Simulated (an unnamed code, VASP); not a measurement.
# Y in two plane-wave programs

Wanted: the spread between two codes on one cell, functional and k mesh. The cell is taken from a series of runs on this material, whose earlier steps may have relaxed, scaled, displaced or heated it; both programs get it as it stands.

Calculated with the unnamed code; plane waves, with VASP 6.6.1 beside it; PBEsol.

## 1. Set-up

Symmetry: P6_3/mmc, No. 194, hexagonal system. Conventional cell: a = 3.661 Å, b = 3.661 Å, c = 5.667 Å, α = 90.00°, β = 90.00°, γ = 120.00°. Nearest to Y lie 12 Y at 3.53 to 3.66 Å.

Coordinates:

```cif
data_structure
_symmetry_space_group_name_H-M 'P6_3/mmc'
_symmetry_Int_Tables_number 194
_cell_length_a 3.6610
_cell_length_b 3.6610
_cell_length_c 5.6667
_cell_angle_alpha 90.000
_cell_angle_beta 90.000
_cell_angle_gamma 120.000
_cell_volume 65.78
loop_
_atom_site_label
_atom_site_type_symbol
_atom_site_symmetry_multiplicity
_atom_site_Wyckoff_symbol
_atom_site_fract_x
_atom_site_fract_y
_atom_site_fract_z
_atom_site_occupancy
Y1 Y 2 c 0.33333 0.66667 0.25000 1
```

## 2. VASP: relaxation of cell and atoms, PBEsol

The relaxed volume is the usual yardstick between codes: in a stiff, nearly cubic crystal its relative difference is about their pressure difference at one cell divided by the bulk modulus.

Lines of VASP's logs that name or quote its potential files are left out.

INCAR

```
PREC = Accurate ; ENCUT = 600
EDIFF = 1E-7 ; ISMEAR = 1
SIGMA = 0.2 ; LREAL = F
LASPH = T ; NELM = 100
ALGO = Normal ; ISIF = 3
LWAVE = F ; LCHARG = F
GGA = PS ; IBRION = 2
NSW = 80 ; EDIFFG = -0.001
```

POSCAR

```
Y
1.0
    3.6609979832      0.0000000000      0.0000000000
   -1.8304989916      3.1705172566      0.0000000000
    0.0000000000      0.0000000000      5.6667297668
Y
2
Direct
    0.3333333333      0.6666666667      0.2500000000
    0.6666666667      0.3333333333      0.7500000000
```

KPOINTS

```
Automatic mesh
0
Gamma
  9 9 6
```

PAW data sets: Y_sv (PBE family, release 64).

The run is started by

```bash
mpirun -np 1 vasp_std > vasp.out
```

Numbers of over 12 decimals in the logs are rounded to 6 here.

Output:

```text
[banner, memory and clock lines left out]
POSCAR found type information on POSCAR Y
 POSCAR found :  1 types and       2 ions
|                                                                             |
|                                                                             |
|     You enforced a specific xc type in the INCAR file but a different       |
|     [... a line on the potential file left out ...]
|     I HOPE YOU KNOW WHAT YOU ARE DOING!                                     |
|                                                                             |

 LDA part: xc-table for (Slater+PW92), standard interpolation
 POSCAR, INCAR and KPOINTS ok, starting setup
 FFT: planning ... GRIDC
 FFT: planning ... GRID_SOFT
 FFT: planning ... GRID
 WAVECAR not read
 entering main loop
N       E                     dE             d eps       ncg     rms          rms(c)
DAV:   1     0.910717228407E+02    0.91072E+02   -0.12449E+04  1440   0.153E+03
DAV:   2    -0.630709705824E+01   -0.97379E+02   -0.96546E+02  1762   0.305E+02
DAV:   3    -0.139481123856E+02   -0.76410E+01   -0.75258E+01  2766   0.497E+01
DAV:   4    -0.140945749100E+02   -0.14646E+00   -0.14643E+00  1559   0.787E+00
DAV:   5    -0.140992815199E+02   -0.47066E-02   -0.47064E-02  2142   0.101E+00    0.331E+01
DAV:   6    -0.137081717015E+02    0.39111E+00   -0.48586E-01  1440   0.491E+00    0.205E+01
DAV:   7    -0.136326252744E+02    0.75546E-01   -0.93854E-01  1804   0.624E+00    0.182E+00
DAV:   8    -0.136204979650E+02    0.12127E-01   -0.18228E-01  1727   0.281E+00    0.114E+00
DAV:   9    -0.136195972586E+02    0.90071E-03   -0.47294E-03  1972   0.492E-01    0.430E-01
DAV:  10    -0.136197369168E+02   -0.13966E-03   -0.19309E-03  1506   0.463E-01    0.340E-01
DAV:  11    -0.136196771902E+02    0.59727E-04   -0.13822E-04  1868   0.122E-01    0.258E-02
DAV:  12    -0.136196729373E+02    0.42528E-05   -0.29166E-05  1606   0.535E-02    0.284E-02
DAV:  13    -0.136196745700E+02   -0.16327E-05   -0.84576E-06  1531   0.310E-02    0.160E-03
DAV:  14    -0.136196746858E+02   -0.11574E-06   -0.26684E-07  1906   0.316E-03    0.717E-04
DAV:  15    -0.136196746026E+02    0.83204E-07   -0.19688E-08   895   0.139E-03
   1 F= -.13619675E+02 E0= -.13619679E+02  d E =-.136197E+02
[... from here on, the cycles between the ionic steps are left out ...]
   2 F= -.13640973E+02 E0= -.13640466E+02  d E =-.212979E-01
   3 F= -.13641836E+02 E0= -.13641464E+02  d E =-.221611E-01
   4 F= -.13641833E+02 E0= -.13641475E+02  d E =-.221583E-01
   5 F= -.13641834E+02 E0= -.13641485E+02  d E =-.873706E-06
   6 F= -.13641833E+02 E0= -.13641510E+02  d E =-.435936E-06
   7 F= -.13641835E+02 E0= -.13641508E+02  d E =-.151669E-05
   8 F= -.13641837E+02 E0= -.13641501E+02  d E =-.377869E-05
   9 F= -.13641837E+02 E0= -.13641502E+02  d E =-.394891E-05
  10 F= -.13641837E+02 E0= -.13641505E+02  d E =-.330619E-05
  11 F= -.13641837E+02 E0= -.13641502E+02  d E =-.370258E-05
  12 F= -.13641837E+02 E0= -.13641502E+02  d E =-.370388E-05
  13 F= -.13641837E+02 E0= -.13641500E+02  d E =-.230980E-06
  14 F= -.13641838E+02 E0= -.13641496E+02  d E =-.568421E-06
  15 F= -.13641838E+02 E0= -.13641486E+02  d E =-.695081E-06
  16 F= -.13641838E+02 E0= -.13641482E+02  d E =-.559590E-06
  17 F= -.13641838E+02 E0= -.13641485E+02  d E =-.679468E-06
  18 F= -.13641838E+02 E0= -.13641486E+02  d E =-.709228E-06
       N       E                     dE             d eps       ncg     rms          rms(c)
DAV:   1    -0.136418389750E+02   -0.12002E-05   -0.41439E-05  1566   0.508E-02    0.680E-03
DAV:   2    -0.136418380028E+02    0.97223E-06   -0.29312E-06  1685   0.118E-02    0.409E-03
DAV:   3    -0.136418375207E+02    0.48210E-06   -0.19782E-06  2076   0.882E-03    0.271E-03
DAV:   4    -0.136418376465E+02   -0.12580E-06   -0.14358E-07  1009   0.244E-03    0.149E-03
DAV:   5    -0.136418377970E+02   -0.15046E-06   -0.24888E-08   720   0.132E-03    0.331E-04
DAV:   6    -0.136418378356E+02   -0.38672E-07   -0.27534E-08   720   0.877E-04
  19 F= -.13641838E+02 E0= -.13641488E+02  d E =-.885752E-07
[... lines that VASP prints between these steps are left out, but for these:]
 ZBRENT: interpolating
 ZBRENT: accuracy reached
 ZBRENT: can't locate minimum, use default step
 ZBRENT: interpolating
 ZBRENT: bisectioning
 ZBRENT: interpolating
 ZBRENT: interpolating
 ZBRENT: accuracy reached
 ZBRENT: can't locate minimum, use default step
 ZBRENT: increasing intervall
 ZBRENT: extrapolating
 ZBRENT: bracketing found
 ZBRENT: interpolating
 ZBRENT: interpolating
 ZBRENT: accuracy reached
 reached required accuracy - stopping structural energy minimisation
```

Hardware: 1 MPI rank of an x86-64 processor (model not recorded), shared host.

OUTCAR, selected parts (step 2):

```text
 ion  position               nearest neighbor table
   1  0.333  0.667  0.250-   2 3.53   2 3.53   2 3.53   2 3.53   2 3.53   2 3.53
   2  0.667  0.333  0.750-   1 3.53   1 3.53   1 3.53   1 3.53   1 3.53   1 3.53

----------------------------------------------------------------------------------------

  volume of cell :      65.7752

  direct lattice vectors                    reciprocal lattice vectors
     3.660997983  0.000000000  0.000000000     0.273149563  0.157702974  0.000000000
    -1.830498992  3.170517257  0.000000000     0.000000000  0.315405948  0.000000000
     0.000000000  0.000000000  5.666729767     0.000000000  0.000000000  0.176468623

 Following reciprocal coordinates:
            Coordinates               Weight
  0.000000  0.000000  0.000000      1.000000
  0.111111  0.000000  0.000000      6.000000
  0.222222 -0.000000  0.000000      6.000000
  0.333333  0.000000  0.000000      6.000000
  0.444444 -0.000000  0.000000      6.000000
  0.111111  0.111111  0.000000      6.000000
  0.222222  0.111111  0.000000     12.000000
  0.333333  0.111111  0.000000     12.000000
  0.444444  0.111111  0.000000      6.000000
  0.222222  0.222222  0.000000      6.000000
  0.333333  0.222222  0.000000     12.000000
  0.333333  0.333333  0.000000      2.000000
  0.000000  0.000000  0.166667      2.000000
  0.111111  0.000000  0.166667     12.000000
  0.222222 -0.000000  0.166667     12.000000
  0.333333  0.000000  0.166667     12.000000
  0.444444 -0.000000  0.166667     12.000000
  0.111111  0.111111  0.166667     12.000000
  0.222222  0.111111  0.166667     24.000000
  0.333333  0.111111  0.166667     24.000000
  0.444444  0.111111  0.166667     12.000000
  0.222222  0.222222  0.166667     12.000000
  0.333333  0.222222  0.166667     24.000000
  0.333333  0.333333  0.166667      4.000000
 [... further k-points ...]
[...]
15       5.3797     -0.00000

 k-point    12 :       0.3333    0.3333    0.0000
  band No.  band energies     occupation
      1     -39.2529      2.00000
      2     -39.2529      2.00000
      3     -19.5151      2.00000
      4     -19.3992      2.00000
      5     -19.3992      2.00000
      6     -19.2955      2.00000
      7     -19.2955      2.00000
      8     -19.2687      2.00000
      9       2.3130      2.00000
     10       2.4464      2.00001
     11       2.4464      2.00001
     12       2.6728      2.00444
     13       4.2662     -0.00000
     14       4.2662     -0.00000
     15       5.6117     -0.00000

 k-point    13 :       0.0000    0.0000    0.1667
  band No.  band energies     occupation
      1     -39.3419      2.00000
      2     -39.2578      2.00000
      3     -19.6777      2.00000
      4     -19.1480      2.00000
      5     -19.1480      2.00000
      6     -19.0500      2.00000
      7     -19.0500      2.00000
      8     -19.0448      2.00000
      9      -1.4517      2.00000
     10       1.0913      2.00000
     11       4.0833     -0.00000
     12       4.7762     -0.00000
     13       4.7762     -0.00000
     14       5.1425     -0.00000
     15       5.3878     -0.00000

 k-point    14 :       0.1111    0.0000    0.1667
  band No.  band energies     occupation
      1     -39.3348      2.00000
      2     -39.2551      2.00000
      3     -19.6570      2.00000
      4     -19.1955      2.00000
      5     -19.1648      2.00000
      6     -19.1249      2.00000
      7     -19.0568      2.00000
      8     -19.0323      2.00000
      9      -1.1859      2.00000
     10       1.3449      2.00000
     11       3.7373     -0.00022
     12       4.3413     -0.00000
     13       4.9751     -0.00000
     14       5.1418     -0.00000
     15       5.2692     -0.00000

 [... further k-points ...]

------------------------ aborting loop because EDIFF is reached ----------------------------------------

  FORCE on cell =-STRESS in cart. coord.  units (eV):
  Direction    XX          YY          ZZ          XY          YZ          ZX
  --------------------------------------------------------------------------------------
  augment    23.72454    23.72454    23.89025     0.00000    -0.00000    -0.00000
  -------------------------------------------------------------------------------------
  Total       -0.0005255     -0.0005255     -0.0006800      0.0000000      0.0000000     -0.0000000
  in kB       -0.0134797     -0.0134797     -0.0174454      0.0000000      0.0000000     -0.0000000
  external PRESSURE =      -0.0148016 kB  Pullay stress =       0.0000000 kB

 VOLUME and BASIS-vectors are now :
 -----------------------------------------------------------------------------
  energy-cutoff  :      600.00
  volume of cell :       62.46
      direct lattice vectors                 reciprocal lattice vectors
     3.598853989 -0.000000000  0.000000000     0.277866233  0.160426144  0.000000000
    -1.799426994  3.116698979  0.000000000     0.000000000  0.320852289  0.000000000
     0.000000000 -0.000000000  5.568152043    -0.000000000 -0.000000000  0.179592797

 POSITION                                       TOTAL-FORCE (eV/Angst)
 -----------------------------------------------------------------------------------
     -0.00000      2.07780      1.39204        -0.000000      0.000000      0.000000
      1.79943      1.03890      4.17611         0.000000     -0.000000      0.000000
 -----------------------------------------------------------------------------------
    total drift:                                0.000000     -0.000000      0.000000

  FREE ENERGIE OF THE ION-ELECTRON SYSTEM (eV)
  ---------------------------------------------------
  free  energy   TOTEN  =       -13.6418378356 eV

  energy  without entropy=      -13.6407896323  energy(sigma->0) =      -13.64148843

 reached required accuracy - stopping structural energy minimisation

[... 10 further parts left out ...]
```

## 3. The unnamed code: relaxation of cell and atoms, PBEsol

The unnamed code runs on its default PAW (the set named soft_2) files.

The same cell, functional, mesh and smearing now go to the unnamed code, which takes its cutoff from its data sets.

input.yaml

```yaml
crystal:
  lattice:
    - [3.6609979832, 0.0, 0.0]
    - [-1.8304989916, 3.1705172566, 0.0]
    - [0.0, 0.0, 5.6667297668]
  atoms:
    - { symbol: "Y", position: [0.3333333333, 0.6666666667, 0.25] }
    - { symbol: "Y", position: [0.6666666667, 0.3333333333, 0.75] }
kpoints:
  mp_grid: { grid: [9, 9, 6] }
hamiltonian:
  xc: pbesol
scf:
  occupations: { method: methfessel_paxton, width: 0.2 }
output:
  forces: true
  stress: true
  eigenvalues: true
relax:
  adjacent_minimum: "off"
  f_tol: 0.001
  max_steps: 60
  cell: { stress_tol: 0.01 }
```

The run is started by

```bash
dft run input.yaml --threads 4 --pin off --max-ram 10240MiB --backend cpu --events-out ev --progress --plain --runs-dir out
```

Output:

```text
Engine: dft, aarch64-unknown-linux-gnu
Pseudopotentials: kind: paw
Pseudopotential: Y, paw, valence charge 11, recommended cutoff 420 eV (normal), Y.paw
Functional definition: PBEsol
  exchange = pbesol_x
  correlation = pbesol_c
Crystal: 2 atoms, lattice volume = 65.775 Å³
Basis set: ecut = 420 eV, 1267 PW (Γ), exchange–correlation on 50×50×80 points (8 copies of the dense FFT grid, shifted against one another)
Bands: 15, of which v1, the nominal top of the filled ones, is band 11 counted from 1 (10 counted from 0)
Symmetry: 24 space group operations
Space group: P63/mmc (ITA 194), of the structure as read, at distance tolerance 4.0e-5 Å
k-points: 48 of 486
Non-local potential: Y, projectors of the file, l = 0: 3, l = 1: 2, l = 2: 2, l = 3: 1
PAW form: soft (Blöchl's): semilocal exchange-correlation on the pseudo side does not see the compensation charge
PAW frozen core: Y, regenerated for the run's functional, and the local potential with it (the file was generated under x = pbe(κ = 0.804, μ = 0.219515), c = pbe(β = 0.066725))
PAW one-centre angular grid: Y, 590 points (default); XC on 64 Gauss nodes
Initial density: superposition of atomic densities (neutral atoms: chi_scale 0, normalization atom), corrected by the library's trained network
Initial wavefunctions: pseudopotential atomic-orbital guess
Functional: x = pbesol(κ = 0.804, μ = 0.123457), c = pbesol(β = 0.046)
SCF iter   1: F=—  HF=-7590.127495 eV  |F-HF|=—  |Δ(HF+E_count)|=         —  Δρ=2.27e-3  dr2=2.36e-3  ethr=1.77e-3  ⟨swp⟩=4.8  Hψ=3168  notcnv=0
preconditioner: auto → Kerker (q_TF=auto, 2.273 Å⁻¹)  [metal: Δε(μ)=0.041 eV  Ē_g=2.545 eV  σ=0.200 eV  W_gap=0.17  n_scr=22 (ndim 8)  ℏωp=11.2 eV  f_vac=0.000  D(μ)=3.77/eV (n_scr^D=34)]
SCF iter   2: F=—  HF=-7590.126587 eV  |F-HF|=—  |Δ(HF+E_count)|=   9.08e-4  S|Δr|=    0.00e0  Δρ=1.23e-3  dr2=7.07e-4  ethr=1.07e-5  ⟨swp⟩=2.0  Hψ=1451  notcnv=0
SCF iter   3: F=—  HF=-7590.126542 eV  |F-HF|=—  |Δ(HF+E_count)|=   4.45e-5  S|Δr|=    0.00e0  Δρ=2.15e-4  dr2=4.55e-5  ethr=3.21e-6  ⟨swp⟩=1.8  Hψ=818  notcnv=0
SCF iter   4: F=—  HF=-7590.126527 eV  |F-HF|=—  |Δ(HF+E_count)|=   1.48e-5  S|Δr|=    0.00e0  Δρ=6.81e-5  dr2=2.96e-6  ethr=2.07e-7  ⟨swp⟩=2.8  Hψ=1153  notcnv=0
SCF iter   5: F=-7590.126527 eV  HF=-7590.126527 eV  |F-HF|=3.20e-8  |Δ(HF+E_count)|=   7.44e-7  S|Δr|=    0.00e0  Δρ=1.20e-5  dr2=7.52e-8  ethr=4.55e-10  ⟨swp⟩=3.8  Hψ=3510  notcnv=0
SCF 1 converged in 5 iterations: F = -7590.126527 eV  dr2 = 7.52e-8
  greatest PAW one-centre occupation: 0.993 electrons in one spin orbital (limit 2), on the Y atom at site 1 (counted from 0), in its partial waves of l = 0
relax step   1: F+E_penalty+E_count = -7590.12652652 eV  Δ(F+E_penalty+E_count) = +0.000e0 eV  max|allowed force component| = 3.701e-17 eV/Å  Δτ_max = 0.0000 Å  P = -1.961 GPa  Ω = 65.775 Å³  (5 SCF iters, dr2 threshold 1.00e-7 eV, accepted)
[...]
relax step   2: F+E_penalty+E_count = -7590.14641097 eV  Δ(F+E_penalty+E_count) = -1.988e-2 eV  max|allowed force component| = 4.395e-17 eV/Å  Δτ_max = 0.0000 Å  P = +0.065 GPa  Ω = 62.543 Å³  energy of the carried Pulay correction = +6.120e-5 eV  (4 SCF iters, dr2 threshold 2.00e-7 eV, accepted)
[...]
relax step   3: F+E_penalty+E_count = -7590.14642866 eV  Δ(F+E_penalty+E_count) = -1.768e-5 eV  max|allowed force component| = 4.857e-17 eV/Å  Δτ_max = 0.0000 Å  P = -0.003 GPa  Ω = 62.642 Å³  energy of the carried Pulay correction = +5.924e-5 eV  (3 SCF iters, dr2 threshold 1.22e-8 eV, accepted)
[...]
relax step   4: F+E_penalty+E_count = -7590.14636211 eV  Δ(F+E_penalty+E_count) = +6.654e-5 eV  max|allowed force component| = 3.701e-17 eV/Å  Δτ_max = 0.0000 Å  P = -0.002 GPa  Ω = 62.642 Å³  stress off target by 5.99e-3 GPa  SCF on the basis re-selected at this cell (its energy is not comparable with the rows above)  (5 SCF iters)
basis re-selected at this cell: Δ(F+E_penalty+E_count) = +6.654e-5 eV, ΔP = +0.001 GPa vs the last step (what re-selecting the basis moved, of the pressure what is left beyond the Pulay correction that the steps carried, after the strain that the cell walked since its last selection, with what the two solves' SCF thresholds leave and, on support functions, any second-order correction that the steps lacked; it is no m [...]
SCF converged after 5 iterations
Stability not checked: this state was not tested for a lower state beside it, because cold or Methfessel-Paxton smearing, or corrected tetrahedra, fill the levels in a way that the test cannot read (fill_not_monotonic; see scf.lower_state_search)
Free energy (F): -7590.146362 eV
Harris-Foulkes:  -7590.146362 eV  (|F-HF|=4.55e-12)
Internal energy: -7590.145485 eV  (E = F + TS)
E sigma→0 (E₀):  -7590.146143 eV
Entropy (-TS):   -0.000877 eV (-0.438 meV/atom)
Fermi energy:    9.771897 eV
Step filling:    the computed levels leave a gap of 0.0595 eV = 0.3 smearing widths at the electron count; against every level under it full and every level over it empty, smearing changes F+E_penalty+E_count by +2.305 meV and its σ→0 estimate by +2.525 meV
--- Per-component energies (eV) ---
  E_band       = -231.500262
  E_kinetic    = 610.150375
  E_local      = -1196.952253  (includes V_loc(G=0)·N_el)
  E_nonlocal   = 103.735585
  E_hartree    = 378.431463
  E_xc         = -343.054757
  E_vxc        = -395.844888  (∫ρ·V_xc dr)
  E_paw        = -5546.984183  (= ΣΔE_a)
  E_vpaw       = -109.452013  (= ΣTr[D̂ρ^β])
  E_aug_tail   = 0.000005  (compensation charges beyond the density's cutoff)
  E_ewald      = -1595.769265
  E_core_change = 0.297546  (= ΣΔE_core)
  E_smearing   = -0.000877  (= −TS)
  E_closure    = -0.000000  (closes the sum)
  Σ components = -7590.146362   (vs F -7590.146362, Δ=0.00e0)
--- Forces (eV/Å), atoms counted from 1 ---
  atom   1  Y      0.00000000    -0.00000000     0.00000000
  atom   2  Y      0.00000000     0.00000000     0.00000000
  max |Σ_I F_I| component: 9.25e-18 eV/Å
--- Stress (GPa, compression-positive) ---
       -0.000617       0.000000       0.000000
        0.000000      -0.000617       0.000000
        0.000000       0.000000      -0.005985
  P = ⅓ Tr σ = -0.0024 GPa (-0.024 kbar)
--- Band table (eV; the first three rows and the last of 48) ---
  k-point 0: bands = [... 7 lower, -12.3491, 5.0313, 7.8484, 10.9006, 11.5171, 11.5171, 11.9623, 12.1890]
  k-point 1: bands = [... 7 lower, -12.4010, 5.2258, 7.7416, 10.7014, 11.4058, 11.4058, 11.7719, 12.0158]
  k-point 2: bands = [... 7 lower, -12.4269, 5.7716, 7.3036, 10.5312, 11.2961, 11.3179, 11.3179, 11.6789]
  k-point 47: bands = [... 7 lower, -12.4680, 9.3476, 9.3476, 9.3538, 9.3538, 10.2355, 10.2355, 12.6200]
--- Relaxed structure (3 steps of the walk, 3 accepted, 1 SCFs on fresh bases) ---
  F+E_penalty+E_count = -7590.14636211 eV   max|allowed force component| = 3.701e-17 eV/Å   (the final SCF, on the basis selected at the relaxed cell)
  cell:  # Å, volume = 62.6421 Å³
    - [3.602544, 0.0, 0.0]
    - [-1.801272, 3.119895, 0.0]
    - [0.0, 0.0, 5.573356]
  atoms:
    - { symbol: Y, position: [0.333333, 0.666667, 0.25] }
    - { symbol: Y, position: [0.666667, 0.333333, 0.75] }
```

The job ended after 2.9 s (4 threads of Arm Neoverse V1, shared host; peak memory 0.37 GiB).

## 4. Differences

Known differences besides the potentials themselves: the cutoff is 420 eV in the unnamed code and 600 eV in VASP; the unnamed code makes its cores anew for this functional, VASP keeps those of its PBE data sets; the unnamed code adds a Pulay correction to the stress that steers its cell, VASP none. Total energies have different zeros and are not compared.

Both answers:

| quantity | unnamed code | VASP | difference |
| --- | --- | --- | --- |
| volume (Å³) | 62.64 | 62.46 | +0.30 % |
| edge a after relaxation, in the typed setting (Å) | 3.603 | 3.599 | +0.10 % |
| edge c after relaxation, in the typed setting (Å) | 5.573 | 5.568 | +0.09 % |

## 5. Summary of results

| Property | Result |
| --- | --- |
| difference in volume (relaxation of cell and atoms, PBEsol) | 0.30 % |

**Reading.** The difference in volume is 0.30 % (relaxation of cell and atoms, PBEsol), within the 1.2 % picked in this series as the mark of a large difference, as far as the stopping tolerances let one tell. Such differences can come from data sets, numerical settings and the points named under the comparisons, not from the functional's error against experiment.

[Lines on the potential files, build, host, timing and source positions are cut from VASP's logs without a mark.]

[Logs are printed without paths, hosts, clocks, repeated set-up lines and the standing remarks that a program may print on its own settings, such as how far it seeks lower states.]

[Hosts, paths, dates, database ids (printed as entryN), source tags and the programs' standing remarks are cut or masked in the printed files.]

[VASP runs that did not converge can be left out without a line of their own.]
